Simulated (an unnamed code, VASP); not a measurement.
# SiRu in two plane-wave programs, part 2 of 2

One calculation is typed for both programs; each brings its own data sets. How far apart do they land? The cell is taken from a series of runs on this material, whose earlier steps may have relaxed, scaled, displaced or heated it; both programs get it as it stands.

VASP 6.6.1 and the unnamed code.

So far: Starting point; the unnamed code: relaxation of cell and atoms, r2SCAN; VASP: relaxation of cell and atoms, r2SCAN; Comparison.

**5. The unnamed code: relaxation of cell and atoms, r2SCAN with rVV10**

Level of this step: the unnamed code beside VASP: Kohn-Sham DFT, plane waves, r2SCAN with rVV10 (unnamed code).

The relaxed volume is the usual yardstick between codes: in a stiff, nearly cubic crystal its relative difference is about their pressure difference at one cell divided by the bulk modulus.

The cell is taken from a series of runs on this material, whose earlier steps may have relaxed, scaled, displaced or heated it; both programs get it as it stands.

Input file input.yaml:

```yaml
crystal:
  lattice:
    - [2.91612407, 0.0, 0.0]
    - [0.0, 2.91612407, 0.0]
    - [0.0, 0.0, 2.91612407]
  atoms:
    - { symbol: Si, position: [0.5, 0.5, 0.5] }
    - { symbol: Ru, position: [0.0, 0.0, 0.0] }
kpoints:
  mp_grid: { grid: [12, 12, 12] }
hamiltonian:
  xc: r2scan
  dispersion: rvv10
scf:
  occupations: { method: gaussian, width: 0.1 }
output:
  forces: true
  stress: true
  eigenvalues: true
relax:
  adjacent_minimum: "off"
  f_tol: 0.005
  max_steps: 60
  cell: { stress_tol: 0.03 }
```

Started as:

```bash
$ dft run input.yaml --threads 4 --pin off --max-ram 8192MiB --backend cpu --events-out ev --progress --plain --runs-dir out
```

Numbers of over 12 decimals in the logs are rounded to 6 here.

Log:

```text
[...]
Crystal: 2 atoms, lattice volume = 24.798 Å³
Basis set: ecut = 500 eV, 619 PW (Γ), exchange–correlation on 96×96×96 points (64 copies of the dense FFT grid, shifted against one another)
Bands: 14, of which v1, the nominal top of the filled ones, is band 10 counted from 1 (9 counted from 0)
Symmetry: 48 space group operations
[...]
k-points: 84 of 1728
[...]
k-point 83: bands = [... 6 lower, 12.1382, 16.7536, 20.7319, 20.7319, 22.6941, 22.6941, 22.6941, 26.6061]
--- Relaxed structure (3 steps of the walk, 3 accepted, 1 SCFs on fresh bases) ---
[...]
cell:  # Å, volume = 24.5633 Å³
    - [2.906894, 0, 0]
    - [0, 2.906894, 0]
    - [0, 0, 2.906894]
  atoms:
    - { symbol: Si, position: [0.5, 0.5, 0.5] }
    - { symbol: Ru, position: [0, 0, 0] }
[key lines of the parts left out:]
SCF converged after 5 iterations
Free energy (F): -6529.125961 eV
Fermi energy:    19.922139 eV
P = ⅓ Tr σ = -0.0123 GPa (-0.123 kbar)
```

Run time: 5.9 s. Hardware: 4 threads of Arm Neoverse V1, shared host; peak memory 0.42 GiB.

**6. VASP: relaxation of cell and atoms, r2SCAN with rVV10**

The same cell, functional, mesh and smearing now go to VASP, with its own data sets.

Input file INCAR:

```
SYSTEM = SiRu
PREC = Accurate
ENCUT = 550
EDIFF = 1E-07
NELM = 120
ISMEAR = 0
SIGMA = 0.1
LREAL = .FALSE.
ALGO = Normal
METAGGA = R2SCAN
LUSE_VDW = .TRUE.
IVDW_NL = 2
BPARAM = 11.95
CPARAM = 0.0093
LASPH = .TRUE.
NBANDS = 15
LORBIT = 11
LWAVE = .FALSE.
LCHARG = .FALSE.
ISIF = 3
IBRION = 2
NSW = 80
EDIFFG = -0.005
GGA_COMPAT = .FALSE.
NELMIN = 4
LMIXTAU = .TRUE.
KPAR = 2
```

Input file POSCAR:

```
SiRu
1.0
    2.9161240000      0.0000000000      0.0000000000
    0.0000000000      2.9161240000      0.0000000000
    0.0000000000      0.0000000000      2.9161240000
Si Ru
1 1
Direct
    0.5000000000      0.5000000000      0.5000000000
    0.0000000000      0.0000000000      0.0000000000
```

Input file KPOINTS:

```
Automatic mesh
0
Gamma
12 12 12
0 0 0
```

PAW data sets: Si and Ru_pv (PBE family, release 64).

Started as:

```bash
$ mpirun -np 2 vasp_std
```

Log:

```text
[banner, memory and clock lines left out]
running    2 mpi-ranks, on    1 nodes
[...]
|                                                                             |
|               ----> ADVICE to this user running VASP <----                  |
|                                                                             |
|     You have switched on vdW-DFT.                                           |
|     This routine was written and supplied by Jiri Klimes. We recommend      |
|     that you carefully read and cite the following publications:            |
|       J. Klimes, D.R. Bowler, A. Michelides                                 |
|          J. Phys.: Cond Matt. 22 022201 (2010)                              |
|       J. Klimes, D.R. Bowler, A. Michelides                                 |
|          Phys. Rev. B. 83, 195131 (2011)                                    |
|     and references therein.                                                 |
|                                                                             |

[...]
DAV:   8    -0.352080057621E+02   -0.27773E-05   -0.58376E-06  2807   0.248E-02    0.325E-03
Total rVV10 correction in eV:      0.2746792    20.0108769
Total rVV10 correction in eV:      0.2746792    20.0108769
DAV:   9    -0.352080066441E+02   -0.88195E-06   -0.54424E-07  2709   0.830E-03    0.139E-03
Total rVV10 correction in eV:      0.2746773    20.0108769
Total rVV10 correction in eV:      0.2746773    20.0108769
DAV:  10    -0.352080068938E+02   -0.24968E-06   -0.21476E-07  2644   0.495E-03    0.547E-04
Total rVV10 correction in eV:      0.2746785    20.0108769
Total rVV10 correction in eV:      0.2746785    20.0108769
DAV:  11    -0.352080070120E+02   -0.11828E-06   -0.54173E-08  1309   0.237E-03    0.495E-04
Total rVV10 correction in eV:      0.2746783    20.0108769
Total rVV10 correction in eV:      0.2746783    20.0108769
DAV:  12    -0.352080069982E+02    0.13810E-07   -0.12917E-08  1267   0.142E-03
Total rVV10 correction in eV:      0.2746783    20.0108769
Total rVV10 correction in eV:      0.2746783    20.0108769
Total rVV10 correction in eV:      0.2746783    20.0108769
Total rVV10 correction in eV:      0.2746783    20.0108769
   3 F= -.35208007E+02 E0= -.35207200E+02  d E =-.671415E-03
[...]
reached required accuracy - stopping structural energy minimisation
```

Parts of OUTCAR (step 6):

```text
  Total        0.0023225      0.0023225      0.0023225     -0.0000000     -0.0000000     -0.0000000
  in kB        0.1508955      0.1508955      0.1508955     -0.0000000     -0.0000000     -0.0000000
  external PRESSURE =       0.1508955 kB  Pullay stress =       0.0000000 kB

 POSITION                                       TOTAL-FORCE (eV/Angst)
 -----------------------------------------------------------------------------------
      1.45535      1.45535      1.45535        -0.000000     -0.000000      0.000000
      0.00000      0.00000      0.00000         0.000000      0.000000     -0.000000
 -----------------------------------------------------------------------------------
    total drift:                                0.000000      0.000000      0.000000

  FREE ENERGIE OF THE ION-ELECTRON SYSTEM (eV)
  ---------------------------------------------------
  free  energy   TOTEN  =       -35.2080069982 eV

  energy  without entropy=      -35.2063936866  energy(sigma->0) =      -35.20720034

[... 2 parts as in an earlier step ...]

[... 2 further parts left out ...]
[key lines of the parts left out:]
E-fermi :  13.6087
```

**7. Differences**

What differs besides the data sets and the points named for the pairs above, as far as they apply: the data sets hold 20 valence electrons in the unnamed code (on its default PAW (the set named soft_2) files) and 18 in VASP. Total energies have different zeros and are not compared.

Both answers:

```tsv
quantity	unnamed code	VASP	difference
volume (Å³)	24.56	24.66	-0.39 %
edge a after relaxation, in the typed setting (Å)	2.907	2.911	-0.13 %
```

**8. Summary of results**

- difference in volume (relaxation of cell and atoms, r2SCAN): -0.29 %
- difference in volume (relaxation of cell and atoms, r2SCAN with rVV10): -0.39 %

**Reading.** The difference in volume is -0.39 % (relaxation of cell and atoms, r2SCAN with rVV10), within the 1.2 % picked in this series as the mark of a large difference, as far as the stopping tolerances let one tell. The data sets hold unlike numbers of valence electrons (20 in the unnamed code and 18 in VASP), so part of the differences may come from the potentials. Such differences can come from data sets, numerical settings and the points named under the comparisons, not from the functional's error against experiment.

[Lines on the potential files, build, host, timing and source positions are cut from VASP's logs without a mark.]

[Logs are printed without paths, hosts, clocks, repeated set-up lines and the standing remarks that a program may print on its own settings, such as how far it seeks lower states.]

[Hosts, paths, dates, database ids (printed as entryN), source tags and the programs' standing remarks are cut or masked in the printed files.]

[VASP runs that did not converge can be left out without a line of their own.]
